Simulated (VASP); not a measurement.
# CrBr2: magnetic orders

Wanted: the lowest of several collinear orders of CrBr2. The start is a computed cell from the Materials Project.

Program: VASP 6.6.1. Level of theory: PBE, DFT+U (Cr d 3.5 eV), spin-polarised, from parallel moments; plane waves and PAW (Cr_pv, Br), in the first sound run; inputs show where later runs differ. Results are calculated unless marked as measured.

**1. Set-up**

Symmetry: C2/m, No. 12, monoclinic system. The conventional cell has a = 7.489 Å, b = 3.662 Å, c = 6.507 Å, α = 90.00°, β = 96.41°, γ = 90.00°. Cr has 6 Br at 2.55 to 3.20 Å nearest. Br has 3 Cr at 2.55 to 3.20 Å nearest. Farther neighbours and most contacts between anions are not listed.

**2. Magnetic order, 3 atoms, start order ferro**

Each run starts from other signs of the moments at the same geometry and cutoff; gentle mixing helps it keep them. Any wave vector in a name is a fraction of the reciprocal vectors of the first cell as typed.

Contents of INCAR:

```
SYSTEM = CrBr2
PREC = Accurate
ENCUT = 350
EDIFF = 1E-06
NELM = 150
ISMEAR = -1
SIGMA = 0.05
LREAL = .FALSE.
ALGO = Normal
GGA = PE
NBANDS = 19
ISPIN = 2
MAGMOM = 3 0 0
LDAU = .TRUE.
LDAUTYPE = 2
LDAUL = 2 -1
LDAUU = 3.5 0
LDAUJ = 0 0
LDAUPRINT = 1
LASPH = .TRUE.
LMAXMIX = 4
LORBIT = 11
LWAVE = .FALSE.
LCHARG = .TRUE.
KPAR = 4
AMIX = 0.2
BMIX = 1E-04
AMIX_MAG = 0.8
BMIX_MAG = 1E-04
```

Contents of POSCAR:

```
CrBr2
1.0
    3.7446690000     -1.8310550000      0.0000000000
    3.7446690000      1.8310550000      0.0000000000
   -0.7268470000      0.0000000000      6.4659460000
Cr Br
1 2
Direct
    0.0000000000      0.0000000000      0.0000000000
    0.6457740000      0.6457740000      0.2332280000
    0.3542260000      0.3542260000      0.7667720000
```

Contents of KPOINTS:

```
Automatic mesh
0
Gamma
10 10 6
0 0 0
```

The projector-augmented-wave data sets are Cr_pv and Br (PBE family, release 64).

Launch:

```bash
mpirun -np 4 vasp_std
```

The log of the run:

```text
[banner, memory and clock lines left out]
running    4 mpi-ranks, on    1 nodes
 distrk:  each k-point on    1 cores,    4 groups
 distr:  one band on    1 cores,    1 groups

 POSCAR found type information on POSCAR CrBr
 POSCAR found :  2 types and       3 ions
 LDA part: xc-table for (Slater+PW92), standard interpolation
 POSCAR, INCAR and KPOINTS ok, starting setup
 FFT: planning ... GRIDC
 FFT: planning ... GRID_SOFT
 FFT: planning ... GRID
 WAVECAR not read
 entering main loop
       N       E                     dE             d eps       ncg     rms          rms(c)
DAV:   1     0.147111333584E+03    0.14711E+03   -0.10862E+04 15824   0.878E+02
DAV:   2    -0.215417279264E+01   -0.14927E+03   -0.14458E+03 15626   0.249E+02
DAV:   3    -0.116221589371E+02   -0.94680E+01   -0.94056E+01 14958   0.648E+01
DAV:   4    -0.117834324551E+02   -0.16127E+00   -0.16106E+00 16892   0.849E+00
DAV:   5    -0.117875351520E+02   -0.41027E-02   -0.41022E-02 17246   0.119E+00    0.960E+00
DAV:   6    -0.131875364516E+02   -0.14000E+01   -0.34006E+00 15456   0.136E+01    0.687E+00
DAV:   7    -0.133925298430E+02   -0.20499E+00   -0.44018E-01 15619   0.457E+00    0.477E+00
DAV:   8    -0.134262216129E+02   -0.33692E-01   -0.92999E-02 15934   0.249E+00    0.285E+00
DAV:   9    -0.134594686877E+02   -0.33247E-01   -0.48434E-02 18290   0.187E+00    0.105E+00
DAV:  10    -0.134639565661E+02   -0.44879E-02   -0.50461E-03 15452   0.628E-01    0.681E-01
DAV:  11    -0.134644011141E+02   -0.44455E-03   -0.19404E-03 16223   0.239E-01    0.442E-01
DAV:  12    -0.134645844899E+02   -0.18338E-03   -0.17329E-03 15957   0.266E-01    0.148E-01
DAV:  13    -0.134645367404E+02    0.47749E-04   -0.26530E-04 15621   0.100E-01    0.632E-02
DAV:  14    -0.134645487917E+02   -0.12051E-04   -0.19625E-05 15592   0.348E-02    0.320E-02
DAV:  15    -0.134645542931E+02   -0.55014E-05   -0.41984E-06 15480   0.142E-02    0.103E-02
DAV:  16    -0.134645543896E+02   -0.96531E-07   -0.87315E-07  8976   0.614E-03
   1 F= -.13464554E+02 E0= -.13464554E+02  d E =-.202597E-09  mag=     4.0000
```

Elapsed: 60 s, on 4 MPI ranks of Intel Xeon 6975P-C (Granite Rapids), shared host; peak memory 1.5 GiB; 3.5 min of CPU time.

Lines that name or quote the potential files are left out of all logs, and their timing lines are given in words.

From OUTCAR (step 2):

```text
ion  position               nearest neighbor table
   1  0.000  0.000  0.000-   2 2.55   2 2.55   3 2.55   3 2.55
   2  0.646  0.646  0.233-   1 2.55   1 2.55
   3  0.354  0.354  0.767-   1 2.55   1 2.55

  LATTYP: Found a base centered monoclinic cell.
 ALAT       =     7.4893380000
 B/A-ratio  =     0.4889764623
 C/A-ratio  =     0.8687911734
 COS(beta)  =    -0.1117079729

 Subroutine GETGRP returns: Found  4 space group operations
 (whereof  4 operations were pure point group operations)

The static configuration has the point symmetry C_2h.

 Found    172 irreducible k-points:

   k-points           NKPTS =    172   k-points in BZ     NKDIM =    172   number of bands    NBANDS=     19

   dimension x,y,z NGX =    28 NGY =   28 NGZ =   40
   dimension x,y,z NGXF=    56 NGYF=   56 NGZF=   80

   ENCUT  =  350.0 eV  25.72 Ry    5.07 a.u.   6.36  6.36  9.93*2*pi/ulx,y,z

   NELECT =      26.0000    total number of electrons

 k-points in reciprocal lattice and weights: Automatic mesh
   0.00000000  0.00000000  0.00000000       0.002
   0.10000000 -0.00000000  0.00000000       0.007
   0.20000000 -0.00000000  0.00000000       0.007
   0.30000000 -0.00000000  0.00000000       0.007
   0.40000000 -0.00000000  0.00000000       0.007
   0.50000000  0.00000000  0.00000000       0.003
   0.10000000  0.10000000  0.00000000       0.003
   0.20000000  0.10000000  0.00000000       0.007
   0.30000000  0.10000000  0.00000000       0.007
[...]
-0.40000000  0.40000000  0.50000000       0.003
   0.50000000  0.50000000  0.50000000       0.002

atom =   1  type =  1  l = 2

 onsite density matrix

spin component  1

  0.7334 -0.3018  0.0000  0.0000  0.0000
 -0.3018  0.4246  0.0000  0.0000  0.0000
  0.0000  0.0000  0.9208  0.0012  0.0005
  0.0000  0.0000  0.0012  0.9203 -0.0001
  0.0000  0.0000  0.0005 -0.0001  0.9202

spin component  2

  0.0426  0.0489  0.0000  0.0000  0.0000
  0.0489  0.0914  0.0000  0.0000  0.0000
  0.0000  0.0000  0.0141  0.0030  0.0015
  0.0000  0.0000  0.0030  0.0227 -0.0082
  0.0000  0.0000  0.0015 -0.0082  0.0234

 occupancies and eigenvectors

  o =  0.0113  v =  0.0000  0.0000  0.0000  0.0000  0.0000  0.0000  0.0000  0.7526 -0.5007 -0.4276      0.0000  0.0000  0.0000  0.0000  0.0000  0.0000  0.0000  0.0000  0.0000  0.0000
  o =  0.0124  v =  0.0000  0.0000  0.0000  0.0000  0.0000 -0.8504  0.5261  0.0000  0.0000  0.0000      0.0000  0.0000  0.0000  0.0000  0.0000  0.0000  0.0000  0.0000  0.0000  0.0000
  o =  0.0177  v =  0.0000  0.0000  0.0000  0.0000  0.0000  0.0000  0.0000  0.6559  0.5124  0.5543      0.0000  0.0000  0.0000  0.0000  0.0000  0.0000  0.0000  0.0000  0.0000  0.0000
  o =  0.0313  v =  0.0000  0.0000  0.0000  0.0000  0.0000  0.0000  0.0000 -0.0584 -0.6977  0.7140      0.0000  0.0000  0.0000  0.0000  0.0000  0.0000  0.0000  0.0000  0.0000  0.0000
  o =  0.1217  v =  0.0000  0.0000  0.0000  0.0000  0.0000  0.5261  0.8504  0.0000  0.0000  0.0000      0.0000  0.0000  0.0000  0.0000  0.0000  0.0000  0.0000  0.0000  0.0000  0.0000
  o =  0.2400  v = -0.5218 -0.8531  0.0000  0.0000  0.0000  0.0000  0.0000  0.0000  0.0000  0.0000      0.0000  0.0000  0.0000  0.0000  0.0000  0.0000  0.0000  0.0000  0.0000  0.0000
  o =  0.9180  v = -0.8531  0.5218  0.0000  0.0000  0.0000  0.0000  0.0000  0.0000  0.0000  0.0000      0.0000  0.0000  0.0000  0.0000  0.0000  0.0000  0.0000  0.0000  0.0000  0.0000
  o =  0.9191  v =  0.0000  0.0000 -0.6288  0.6943  0.3501  0.0000  0.0000  0.0000  0.0000  0.0000      0.0000  0.0000  0.0000  0.0000  0.0000  0.0000  0.0000  0.0000  0.0000  0.0000
  o =  0.9203  v =  0.0000  0.0000  0.0651 -0.4017  0.9135  0.0000  0.0000  0.0000  0.0000  0.0000      0.0000  0.0000  0.0000  0.0000  0.0000  0.0000  0.0000  0.0000  0.0000  0.0000
  o =  0.9218  v =  0.0000  0.0000 -0.7749 -0.5971 -0.2074  0.0000  0.0000  0.0000  0.0000  0.0000      0.0000  0.0000  0.0000  0.0000  0.0000  0.0000  0.0000  0.0000  0.0000  0.0000

 average (electrostatic) potential at core
       1 -73.8103       2 -63.9173       3 -63.9173

 E-fermi :   2.1582

 spin component 1
 k-point     1 :       0.0000    0.0000    0.0000
  band No.  band energies     occupation
    ...
     11      -0.1986      1.00000
     12      -0.1985      1.00000
     13      -0.1296      1.00000
     14      -0.1068      1.00000
     15       1.0930      1.00000
     16       3.6159      0.00000
     17       4.6429      0.00000
     18       5.9333      0.00000
     19       8.1262      0.00000

 k-point     2 :       0.1000   -0.0000    0.0000
  band No.  band energies     occupation
    ...
     11      -0.2852      1.00000
     12      -0.1764      1.00000
     13      -0.1301      1.00000
     14       0.1538      1.00000
     15       1.0129      1.00000
     16       3.4813      0.00000
     17       5.0737      0.00000
     18       6.2508      0.00000
     19       8.1263      0.00000

 k-point     3 :       0.2000   -0.0000    0.0000
  band No.  band energies     occupation
    ...
     11      -0.4463      1.00000
     12      -0.2302      1.00000
     13      -0.1358      1.00000
     14       0.3513      1.00000
     15       0.8926      1.00000
     16       3.3725      0.00000
     17       5.9726      0.00000
     18       6.7792      0.00000
     19       8.1489      0.00000

 k-point     4 :       0.3000   -0.0000    0.0000
  band No.  band energies     occupation
    ...
     11      -0.7575      1.00000
     12      -0.2867      1.00000
     13      -0.1983      1.00000
     14       0.2138      1.00000
     15       0.9720      1.00000
     16       3.4592      0.00000
     17       6.5607      0.00000
     18       6.7231      0.00000
     19       8.3209      0.00000

 k-point     5 :       0.4000   -0.0000    0.0000
  band No.  band energies     occupation
    ...
     11      -0.9539      1.00000
     12      -0.4472      1.00000
     13      -0.2956      1.00000
     14       0.0030      1.00000
     15       1.0881      1.00000
     16       3.5944      0.00000
     17       6.3135      0.00000
     18       6.4889      0.00000
     19       8.2720      0.00000

 k-point     6 :       0.5000    0.0000    0.0000
  band No.  band energies     occupation
    ...
     11      -0.8617      1.00000
     12      -0.5656      1.00000
     13      -0.4226      1.00000
     14      -0.0580      1.00000
     15       1.1304      1.00000
     16       3.6496      0.00000
     17       6.1523      0.00000
     18       6.3680      0.00000
     19       8.1715      0.00000

  Total        0.2296448      1.1242241      0.8150881      0.0000000      0.0000000      0.5048561
  in kB        4.1494472     20.3135847     14.7278124      0.0000000      0.0000000      9.1222361
  external PRESSURE =      13.0636147 kB  Pullay stress =       0.0000000 kB

  energy-cutoff  :      350.00
  volume of cell :       88.67
      direct lattice vectors                 reciprocal lattice vectors
     3.744669000 -1.831055000  0.000000000     0.133523150 -0.273066620  0.015009544
     3.744669000  1.831055000  0.000000000     0.133523150  0.273066620  0.015009544
    -0.726847000  0.000000000  6.465946000     0.000000000  0.000000000  0.154656411

 POSITION                                       TOTAL-FORCE (eV/Angst)
 -----------------------------------------------------------------------------------
      0.00000      0.00000      0.00000        -0.000000      0.000000      0.000000
      4.66690      0.00000      1.50804         0.159533      0.000000      0.189832
      2.09559      0.00000      4.95791        -0.159533      0.000000     -0.189832
 -----------------------------------------------------------------------------------
    total drift:                               -0.000000      0.000000     -0.000000

  FREE ENERGIE OF THE ION-ELECTRON SYSTEM (eV)
  ---------------------------------------------------
  free  energy   TOTEN  =       -13.4645543896 eV

  energy  without entropy=      -13.4645543894  energy(sigma->0) =      -13.46455439

 total charge
# of ion       s       p       d       tot
------------------------------------------
    1        0.219   6.152   4.093  10.465
    2        1.610   3.268   0.018   4.896
    3        1.610   3.268   0.018   4.896
--------------------------------------------------
tot          3.438  12.689   4.129  20.256

 magnetization (x)
# of ion       s       p       d       tot
------------------------------------------
    1        0.063   0.027   3.713   3.803
    2       -0.000  -0.042   0.007  -0.036
    3       -0.000  -0.042   0.007  -0.036
--------------------------------------------------
tot          0.062  -0.058   3.726   3.731

[... 6 further parts left out ...]
```

The cell holds one magnetic atom, so no antiferromagnetic order fits into it. The gap is read on the k-mesh alone, so it is an upper bound where the band edges lie off the mesh.

Numbers from this step:

```
electronic cycles                                 : 16
electrons                                         : 26
free energy (TOTEN)                               : -13.46 eV
Fermi energy                                      : 2.158 eV
moment of the cell, from the last line of the log : 4 μB
metallic                                          : no
gap on the k-mesh                                 : 2.012 eV
least direct gap on the k-mesh                    : 2.151 eV
```

Spin moment in the PAW sphere by atom:

| atom | spin moment in the PAW sphere (μB) |
| --- | --- |
| Cr1 | 3.80 |
| Br2 | -0.04 |
| Br3 | -0.04 |

Force by atom:

| atom | x (eV/Å) | y (eV/Å) | z (eV/Å) | size |
| --- | --- | --- | --- | --- |
| Cr1 | 0.000 | 0.000 | 0.000 | 0.000 |
| Br2 | 0.160 | 0.000 | 0.190 | 0.248 |
| Br3 | -0.160 | 0.000 | -0.190 | 0.248 |

Spin density in the ac plane of the conventional cell at fractional y = 0.000, with atoms of Cr and Br within 0.2 Å of it.

Values in e/Å³, 10 rows by 16 columns, each cell a mean:
```
2.4 0.7 0.1 0.0 0.0 0.0 0.0 0.0 0.0 0.0 0.0 0.0 0.0 0.1 0.5 2.0
0.2 0.1 0.0 0.0 0.0 0.0 0.0 0.0 0.0 0.0 0.0 0.0 0.0 0.0 0.1 0.2
0.0 0.0 0.0 0.0 0.0 0.0 0.0 0.0 0.0 0.0 0.0 0.0 0.0 0.0 0.0 0.0
0.0 0.0 0.0 0.0 0.0 0.0 0.0 0.0 0.0 0.0 0.0 0.0 0.0 0.0 0.0 0.0
0.0 0.0 0.0 0.0 0.0 0.0 0.0 0.0 0.0 0.0 0.0 0.0 0.0 0.0 0.0 0.0
0.0 0.0 0.0 0.0 0.0 0.0 0.0 0.0 0.0 0.0 0.0 0.0 0.0 0.0 0.0 0.0
0.0 0.0 0.0 0.0 0.0 0.0 0.0 0.0 0.0 0.0 0.0 0.0 0.0 0.0 0.0 0.0
0.0 0.0 0.0 0.0 0.0 0.0 0.0 0.0 0.0 0.0 0.0 0.0 0.0 0.0 0.0 0.0
0.4 0.2 0.1 0.0 0.0 0.0 0.0 0.0 0.0 0.0 0.0 0.0 0.0 0.0 0.1 0.3
3.3 1.1 0.2 0.0 0.0 0.0 0.0 0.0 0.0 0.0 0.0 0.0 0.0 0.1 0.5 2.5
```
Columns run along a (7.5 Å), rows up along c (6.5 Å), edges of the conventional cell, whose origin can differ from the input's. Atoms in or near the plane, at fractional coordinates: Cr at (0.00, 0.00), Br at (0.65, 0.23), Br at (0.35, 0.77).

Valence density in the ac plane of the conventional cell at fractional y = 0.000, with atoms of Cr and Br within 0.2 Å of it. It is the smooth field of the valence electrons, not physical close to the nuclei.

Values in units of 1e0 e/Å³, 10 rows by 16 columns, each cell a mean:
```
6.5 1.7 0.2 0.1 0.2 0.4 0.5 0.3 0.1 0.1 0.0 0.0 0.0 0.1 1.1 5.6
0.3 0.1 0.1 0.3 0.9 0.8 0.9 0.8 0.3 0.1 0.0 0.0 0.0 0.1 0.2 0.3
0.0 0.0 0.1 0.5 1.1 0.3 0.7 0.9 0.2 0.0 0.0 0.0 0.0 0.1 0.1 0.1
0.0 0.0 0.1 0.2 0.6 0.9 0.7 0.3 0.1 0.0 0.0 0.0 0.0 0.0 0.0 0.0
0.0 0.0 0.0 0.0 0.1 0.1 0.1 0.0 0.0 0.0 0.0 0.0 0.0 0.0 0.0 0.0
0.0 0.0 0.0 0.0 0.0 0.0 0.0 0.0 0.1 0.1 0.2 0.2 0.1 0.0 0.0 0.0
0.0 0.0 0.0 0.0 0.0 0.0 0.0 0.1 0.3 0.8 1.0 0.9 0.5 0.1 0.0 0.0
0.1 0.1 0.1 0.1 0.0 0.0 0.0 0.2 0.7 0.9 0.0 0.9 0.7 0.2 0.1 0.0
1.0 0.4 0.1 0.1 0.0 0.0 0.0 0.1 0.5 1.0 0.9 0.9 0.4 0.1 0.2 0.6
9.1 3.0 0.3 0.1 0.0 0.1 0.1 0.1 0.2 0.3 0.3 0.2 0.1 0.1 1.1 6.8
```
Columns run along a (7.5 Å), rows up along c (6.5 Å), edges of the conventional cell, whose origin can differ from the input's. Atoms in or near the plane, at fractional coordinates: Cr at (0.00, 0.00), Br at (0.65, 0.23), Br at (0.35, 0.77).

The largest moment at the end is 3.80 μB, and the moments of the cell sum to 4.00 μB.

(Part 1 of 3 ends here.)

[Lines on the potential files, build, host, timing and source positions are cut from VASP's logs without a mark.]

[Logs are printed without paths, hosts, clocks, repeated set-up lines and the standing remarks that a program may print on its own settings, such as how far it seeks lower states.]

[Hosts, paths, dates, database ids (printed as entryN), source tags and the programs' standing remarks are cut or masked in the printed files.]

[Runs that stopped without an error message from VASP are left out.]

[In band tables of VASP the shares of atoms and orbitals are scaled to a sum of 1 inside the atoms' spheres.]
